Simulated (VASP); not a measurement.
# B17BrN17 (a cell with a defect) in VASP: a series of runs

B17BrN17 (a cell with a defect) is run at these levels: PBE; tasks: single point.

Everything below comes from runs of VASP 6.6.1. Logs are shortened: lines on timing, memory, paths and dates and some standing lists are left out, and cuts for length are marked.

### Step 1. The cell of the first run

The cell holds a defect, 35 atoms: a = 7.465 Å, b = 7.465 Å, c = 6.495 Å, α = 90.00°, β = 90.00°, γ = 120.00°.

### Step 2. Single point, PBE

File INCAR:

```
SYSTEM = B17BrN17
PREC = Accurate
ENCUT = 520
EDIFF = 1E-6
ISMEAR = 0
SIGMA = 0.01
LREAL = Auto
LASPH = .True.
NELM = 80
ALGO = Normal
ISIF = 2
LWAVE = .False.
LCHARG = .False.
GGA = PE
NBANDS = 94
NELECT = 144.0
```

File KPOINTS:

```
Automatic mesh
0
Gamma
  1 1 1
  0.25 0.25 0.25
```

File POSCAR:

```
B17BrN17
1.0
    7.4650312800      0.0000000000      0.0000000000
   -3.7325156400      6.4649067300      0.0000000000
    0.0000000000      0.0000000000      6.4954828800
B N Br
17 17 1
Direct
    0.1221688863      0.2070066142      0.2621611649
    0.1835612890      0.1172978367      0.7507860355
    0.1214801813      0.5372582559      0.2527519114
    0.2161724447      0.4693714042      0.6819274855
    0.1207426244      0.8715590623      0.2690695867
    0.2139845256      0.7953512092      0.7564925853
    0.4562920671      0.2081902870      0.2878582510
    0.5639134308      0.1200372652      0.7762709255
    0.4515391565      0.5446626332      0.3523154525
    0.4560894961      0.8717691168      0.2553041612
    0.5402894904      0.7893618747      0.6800368872
    0.7881889265      0.2057173106      0.2485995117
    0.8758704656      0.1214184477      0.7070328479
    0.7847865119      0.5372600141      0.2798597218
    0.8876035648      0.4681451047      0.7482973248
    0.7861443536      0.8710479136      0.2539156260
    0.8729860843      0.7820672852      0.7234656673
    0.0976758122      0.2392173486      0.6932892999
    0.2316825301      0.0938436930      0.2845294583
    0.1120594366      0.5743119478      0.7543206219
    0.2314547440      0.4269339062      0.2630483508
    0.0988324566      0.9031277697      0.7516255827
    0.2320959865      0.7612210412      0.2600374284
    0.5654946871      0.0956710125      0.2579912164
    0.4186213356      0.5849410917      0.5955731242
    0.5659832469      0.4272503932      0.3124955308
    0.4382958915      0.9049107580      0.7500408234
    0.5664443388      0.7622908168      0.2588534228
    0.7753234649      0.2379436386      0.7418792338
    0.8994702657      0.0949347892      0.2388638220
    0.7804147186      0.5717730232      0.7349565656
    0.8974426990      0.4280086551      0.2522700947
    0.7645307030      0.8996339282      0.6967742342
    0.8983831407      0.7610413623      0.2665574541
    0.4534045268      0.2965584667      0.8597960340
```

Potentials or basis: VASP PAW PBE potentials, release 64 (B, N, Br).

Command:

```sh
cat potpaw_PBE.64/B/POTCAR potpaw_PBE.64/N/POTCAR potpaw_PBE.64/Br/POTCAR > POTCAR
mpirun -np 1 vasp_std > vasp.out
```

OUTCAR:

```text
SYSTEM = B17BrN17
   PREC = Accurate
   ENCUT = 520
   EDIFF = 1E-6
   ISMEAR = 0
   LREAL = Auto
   LASPH = .True.
   NELM = 80
   ISIF = 2
   GGA = PE
   NELECT = 144.0

 ion  position               nearest neighbor table
   1  0.122  0.207  0.262-  21 1.42  19 1.45  30 1.45
   2  0.184  0.117  0.751-  22 1.39  18 1.40  35 1.91
   3  0.121  0.537  0.253-  21 1.43  32 1.45  23 1.45
   4  0.216  0.469  0.682-  25 1.43  20 1.43  18 1.49
   5  0.121  0.872  0.269-  23 1.43  34 1.44  19 1.44
   6  0.214  0.795  0.756-  20 1.43  22 1.44  27 1.45
   7  0.456  0.208  0.288-  26 1.43  24 1.45  19 1.45
   8  0.564  0.120  0.776-  29 1.39  27 1.41  35 1.95
   9  0.452  0.545  0.352-  26 1.52  28 1.53  21 1.54  25 1.65
  10  0.456  0.872  0.255-  28 1.42  24 1.45  23 1.45
  11  0.540  0.789  0.680-  25 1.44  33 1.45  27 1.48
  12  0.788  0.206  0.249-  30 1.44  32 1.44  24 1.44
  13  0.876  0.121  0.707-  29 1.42  33 1.44  18 1.44
  14  0.785  0.537  0.280-  26 1.43  32 1.45  34 1.45
  15  0.888  0.468  0.748-  31 1.37  20 1.45  29 1.49
[... 13 lines left out ...]
  29  0.775  0.238  0.742-   8 1.39  13 1.42  15 1.49
  30  0.899  0.095  0.239-  12 1.44   1 1.45  16 1.45
  31  0.780  0.572  0.735-  17 1.36  15 1.37
  32  0.897  0.428  0.252-  12 1.44  14 1.45   3 1.45
  33  0.765  0.900  0.697-  13 1.44  11 1.45  17 1.47
  34  0.898  0.761  0.267-   5 1.44  16 1.44  14 1.45
  35  0.453  0.297  0.860-   2 1.91   8 1.95

  LATTYP: Found a hexagonal cell.
 ALAT       =     7.4650312800
 C/A-ratio  =     0.8701213212

  Lattice vectors:

 A1 = (   7.4650312800,   0.0000000000,   0.0000000000)
 A2 = (  -3.7325156400,   6.4649067300,   0.0000000000)
 A3 = (   0.0000000000,   0.0000000000,   6.4954828800)

Analysis of symmetry for initial positions (statically):
=====================================================================
 Subroutine PRICEL returns:
 Original cell was already a primitive cell.

 Routine SETGRP: Setting up the symmetry group for a
 hexagonal supercell.

 Subroutine GETGRP returns: Found  1 space group operations
 (whereof  1 operations were pure point group operations)
 out of a pool of 24 trial point group operations.

The static configuration has the point symmetry C_1 .

Analysis of symmetry for dynamics (positions and initial velocities):
=====================================================================
 Subroutine PRICEL returns:
 Original cell was already a primitive cell.

 Routine SETGRP: Setting up the symmetry group for a
 hexagonal supercell.

 Subroutine GETGRP returns: Found  1 space group operations
 (whereof  1 operations were pure point group operations)
 out of a pool of 24 trial point group operations.

The dynamic configuration has the point symmetry C_1 .

 Subroutine INISYM returns: Found  1 space group operations
 (whereof  1 operations are pure point group operations),
 and found     1 'primitive' translations

----------------------------------------------------------------------------------------

                                     Primitive cell

  volume of cell :     313.4768

  direct lattice vectors                    reciprocal lattice vectors
     7.465031280  0.000000000  0.000000000     0.133957912  0.077340636  0.000000000
    -3.732515640  6.464906730  0.000000000     0.000000000  0.154681273  0.000000000
     0.000000000  0.000000000  6.495482880     0.000000000  0.000000000  0.153953142

  length of vectors
     7.465031280  7.465031281  6.495482880     0.154681273  0.154681273  0.153953142

  position of ions in fractional coordinates (direct lattice)
     0.122168886  0.207006614  0.262161165
     0.183561289  0.117297837  0.750786035
     0.121480181  0.537258256  0.252751911
     0.216172445  0.469371404  0.681927485
     0.120742624  0.871559062  0.269069587
     0.213984526  0.795351209  0.756492585
[... 27 lines left out ...]
     0.898383141  0.761041362  0.266557454
     0.453404527  0.296558467  0.859796034

  ion indices of the primitive-cell ions
   primitive index   ion index
                 1           1
                 2           2
                 3           3
                 4           4
                 5           5
                 6           6
[... 27 lines left out ...]
                34          34
                35          35

----------------------------------------------------------------------------------------

 KPOINTS: Automatic mesh

Automatic generation of k-mesh.
 Grid dimensions read from file:
 generate k-points for:    1    1    1

 Generating k-lattice:

  Cartesian coordinates                     Fractional coordinates (reciprocal lattice)
     0.133957912  0.077340636  0.000000000     1.000000000  0.000000000  0.000000000
     0.000000000  0.154681273  0.000000000     0.000000000  1.000000000  0.000000000
     0.000000000  0.000000000  0.153953142     0.000000000  0.000000000  1.000000000

  Length of vectors
     0.154681273  0.154681273  0.153953142

  Shift w.r.t. Gamma in fractional coordinates (k-lattice)
     0.250000000  0.250000000  0.250000000

 Subroutine IBZKPT returns following result:
 ===========================================

 Found      6 irreducible k-points:

 Following reciprocal coordinates:
            Coordinates               Weight
  0.250000  0.250000  0.250000      2.000000
 -0.250000  0.500000  0.250000      2.000000
  0.500000  0.250000  0.250000      2.000000
 -0.250000 -0.250000  0.250000      2.000000
  0.250000  0.500000  0.250000      2.000000
  0.500000 -0.250000  0.250000      2.000000
   k-points           NKPTS =      6   k-points in BZ     NKDIM =      6   number of bands    NBANDS=     94
   number of dos      NEDOS =    301   number of ions     NIONS =     35
   total plane-waves  NPLWV = 150528
   dimension x,y,z NGX =    56 NGY =   56 NGZ =   48
   dimension x,y,z NGXF=   112 NGYF=  112 NGZF=   96
   ions per type =              17  17   1
   NGX,Y,Z   is equivalent  to a cutoff of  12.47, 12.47, 12.29 a.u.
   NGXF,Y,Z  is equivalent  to a cutoff of  24.94, 24.94, 24.57 a.u.
 SYSTEM =  B17BrN17
   PREC   = accura    normal or accurate (medium, high low for compatibility)
   ISTART =      0    job   : 0-new  1-cont  2-samecut
   ICHARG =      2    charge: 1-file 2-atom 10-const
   ISPIN  =      1    spin polarized calculation?
   LNONCOLLINEAR =      F non collinear calculations
   LSORBIT =      F    spin-orbit coupling
   LASPH  =      T    aspherical Exc in radial PAW
   ENCUT  =  520.0 eV  38.22 Ry    6.18 a.u.  13.88 13.88 12.08*2*pi/ulx,y,z
   NELM   =     80;   NELMIN=  2; NELMDL= -5     # of ELM steps
   EDIFF  = 0.1E-05   stopping-criterion for ELM
   LREAL  =      T    real-space projection
   EDIFFG = 0.1E-04   stopping-criterion for IOM
   NSW    =      0    number of steps for IOM
[... 5 lines left out ...]
   TEBEG  =    0.0;   TEEND  =   0.0 temperature during run
   PSTRESS=    0.0 pullay stress
   NELECT =     144.0000    total number of electrons
   NUPDOWN=      -1.0000    fix difference up-down
   EMIN   =  10.00;   EMAX   =-10.00  energy-range for DOS
   EFERMI =   0.00;   METHOD = LEGACY
   ISMEAR =     0;   SIGMA  =   0.01  broadening in eV -4-tet -1-fermi 0-gaus
   EFERMI_NEDOS =   21; number of points for ismear=-14 and -15
   IALGO  =     38    algorithm
   IMIX   =      4    mixing-type and parameters
     AMIX     =   0.40;   BMIX     =  1.00
     AMIX_MAG =   1.60;   BMIX_MAG =  1.00
  volume/ion in A,a.u.               =       8.96        60.44
  Fermi-wavevector in a.u.,A,eV,Ry     =   1.263166  2.387038 21.709310  1.595589
  Thomas-Fermi vector in A             =   2.396537
   LORBIT       =      0    0 simple, 1 ext, 2 COOP (PROOUT), +10 PAW based schemes
   GGA     = PE    functional components
   LHFCALC =     F    Hartree Fock is set to
   AEXX    =    0.0000 exact exchange contribution
   IVDW    =     0    specifies the selected vdW correction
   LEPSILON=     F    determine dielectric tensor
   LRPA    =     F    only Hartree local field effects (RPA)
 non-spin polarized calculation
 Gauss-broadening in eV      SIGMA  =   0.01
  energy-cutoff  :      520.00
  volume of cell :      313.48
 maximum number of plane-waves:      8452
   NGX = 27   NGY = 27   NGZ = 25

 number of electron     144.0000001 magnetization

 Free energy of the ion-electron system (eV)
  ---------------------------------------------------
  ext. energy  EPLUGINS =         0.00000000
  ---------------------------------------------------
  free energy    TOTEN  =      -288.46935779 eV

  energy without entropy =     -288.46935779  energy(sigma->0) =     -288.46935779

 E-fermi :   4.1173     XC(G=0): -10.3803

 val. band max:        4.0634207893   @ k =   0.5000   0.2500   0.2500
 cond. band min:       6.6643138560   @ k =   0.2500   0.2500   0.2500
 fundamental gap:      2.6008930667
 Fermi energy:         4.1172655717

 k-point     1 :       0.2500    0.2500    0.2500
  band No.  band energies     occupation
      1     -14.9135      2.00000
      2     -14.4566      2.00000
      3     -14.3949      2.00000
      4     -14.0796      2.00000
      5     -13.9381      2.00000
      6     -13.6889      2.00000
[... 76 lines left out ...]
     83       9.5808      0.00000
     84       9.8265      0.00000

 k-point     2 :      -0.2500    0.5000    0.2500
  band No.  band energies     occupation
      1     -14.9225      2.00000
      2     -14.4761      2.00000
      3     -14.3883      2.00000
      4     -14.0561      2.00000
      5     -13.9040      2.00000
      6     -13.7198      2.00000
[... 76 lines left out ...]
     83       9.5762      0.00000
     84       9.7379      0.00000

 k-point     3 :       0.5000    0.2500    0.2500
  band No.  band energies     occupation
      1     -14.8606      2.00000
      2     -14.5594      2.00000
      3     -14.3846      2.00000
      4     -14.0677      2.00000
      5     -13.9442      2.00000
      6     -13.6512      2.00000
[... 76 lines left out ...]
     83       9.5966      0.00000
     84       9.6779      0.00000

 k-point     4 :      -0.2500   -0.2500    0.2500
  band No.  band energies     occupation
      1     -14.9183      2.00000
      2     -14.4622      2.00000
      3     -14.3598      2.00000
      4     -14.1159      2.00000
      5     -13.9201      2.00000
      6     -13.7037      2.00000
[... 76 lines left out ...]
     83       9.5593      0.00000
     84       9.8004      0.00000

 k-point     5 :       0.2500    0.5000    0.2500
  band No.  band energies     occupation
      1     -14.9297      2.00000
      2     -14.4706      2.00000
      3     -14.3460      2.00000
      4     -14.1088      2.00000
      5     -13.9154      2.00000
      6     -13.7036      2.00000
[... 76 lines left out ...]
     83       9.5176      0.00000
     84       9.8005      0.00000

 k-point     6 :       0.5000   -0.2500    0.2500
  band No.  band energies     occupation
      1     -14.8659      2.00000
      2     -14.5557      2.00000
      3     -14.3768      2.00000
      4     -14.0589      2.00000
      5     -13.9422      2.00000
      6     -13.6796      2.00000
[... 76 lines left out ...]
     83       9.6026      0.00000
     84       9.8234      0.00000
 [bands above 84 left out]

------------------------ aborting loop because EDIFF is reached ----------------------------------------

  FORCE on cell =-STRESS in cart. coord.  units (eV):
  Direction    XX          YY          ZZ          XY          YZ          ZX
  --------------------------------------------------------------------------------------
  -------------------------------------------------------------------------------------
  Total       37.9819110     28.4016024     18.6072880      4.2844293     -0.9528533      0.5096779
  in kB      194.1252626    145.1603770     95.1017094     21.8976863     -4.8700263      2.6049601
  external PRESSURE =     144.7957830 kB  Pullay stress =       0.0000000 kB

 VOLUME and BASIS-vectors are now :
 -----------------------------------------------------------------------------
  energy-cutoff  :      520.00
  volume of cell :      313.48
      direct lattice vectors                 reciprocal lattice vectors
     7.465031280  0.000000000  0.000000000     0.133957912  0.077340636  0.000000000
    -3.732515640  6.464906730  0.000000000     0.000000000  0.154681273  0.000000000
     0.000000000  0.000000000  6.495482880     0.000000000  0.000000000  0.153953142

 POSITION                                       TOTAL-FORCE (eV/Angst)
 -----------------------------------------------------------------------------------
      0.13934      1.33828      1.70286        -0.132339      0.063651     -0.021235
      0.93247      0.75832      4.87672         0.167761      0.015934      0.049025
     -1.09847      3.47332      1.64175        -0.181751      0.058124     -0.004031
     -0.13820      3.03444      4.42945         0.151961     -0.097761     -0.080441
     -2.35176      5.63455      1.74774        -0.171361      0.075947     -0.032819
     -1.37126      5.14187      4.91378         0.132830     -0.025639     -0.008711
[... 27 lines left out ...]
      3.86586      4.92006      1.73142         0.149239     -0.083828      0.002138
      2.27777      1.91722      5.58479        -0.148514     -0.117769      0.100730
 -----------------------------------------------------------------------------------
    total drift:                                0.000867      0.006477      0.002909

  FREE ENERGIE OF THE ION-ELECTRON SYSTEM (eV)
  ---------------------------------------------------
  free  energy   TOTEN  =      -288.4693577863 eV

  energy  without entropy=     -288.4693577863  energy(sigma->0) =     -288.46935779
```

Wall time 7.3 min (1 thread of Intel Xeon Platinum 8259CL at 2.50GHz (Skylake/Cascade Lake), shared host); peak memory 0.43 GiB.

Results:

```yaml
Free_energy: -288.4694 eV
Largest_force: 0.273 eV/Å
```

Forces in eV/Å, atoms in the order of the input:
```
B   -0.132  0.064 -0.021
B    0.168  0.016  0.049
B   -0.182  0.058 -0.004
B    0.152 -0.098 -0.080
B   -0.171  0.076 -0.033
B    0.133 -0.026 -0.009
B   -0.183  0.084  0.060
B    0.036 -0.109 -0.034
B   -0.104  0.085 -0.032
B   -0.134  0.110  0.016
B    0.131 -0.118 -0.116
B   -0.131  0.075  0.006
B    0.122  0.006  0.064
B   -0.166  0.119  0.017
B    0.212 -0.008 -0.002
B   -0.156  0.117 -0.035
B    0.053 -0.008 -0.005
N   -0.102  0.006  0.004
N    0.092 -0.018 -0.018
N   -0.272 -0.011 -0.021
N    0.117 -0.085  0.058
N   -0.015  0.162 -0.117
N    0.158 -0.084  0.000
N    0.184 -0.121  0.013
N   -0.062  0.107  0.090
N    0.150 -0.094 -0.054
N   -0.139  0.145  0.036
N    0.147 -0.088  0.032
N   -0.084  0.079  0.040
N    0.115 -0.116 -0.073
N   -0.116 -0.009 -0.013
N    0.213 -0.087  0.020
N   -0.035 -0.027  0.061
N    0.149 -0.084  0.002
Br  -0.149 -0.118  0.101
```

Caveat: the cell carries a net charge on a neutralising background, which shifts energy and pressure; the cell is charged against a uniform background, so pressure and absolute levels hang on convention.

[end of part 1 of 2]
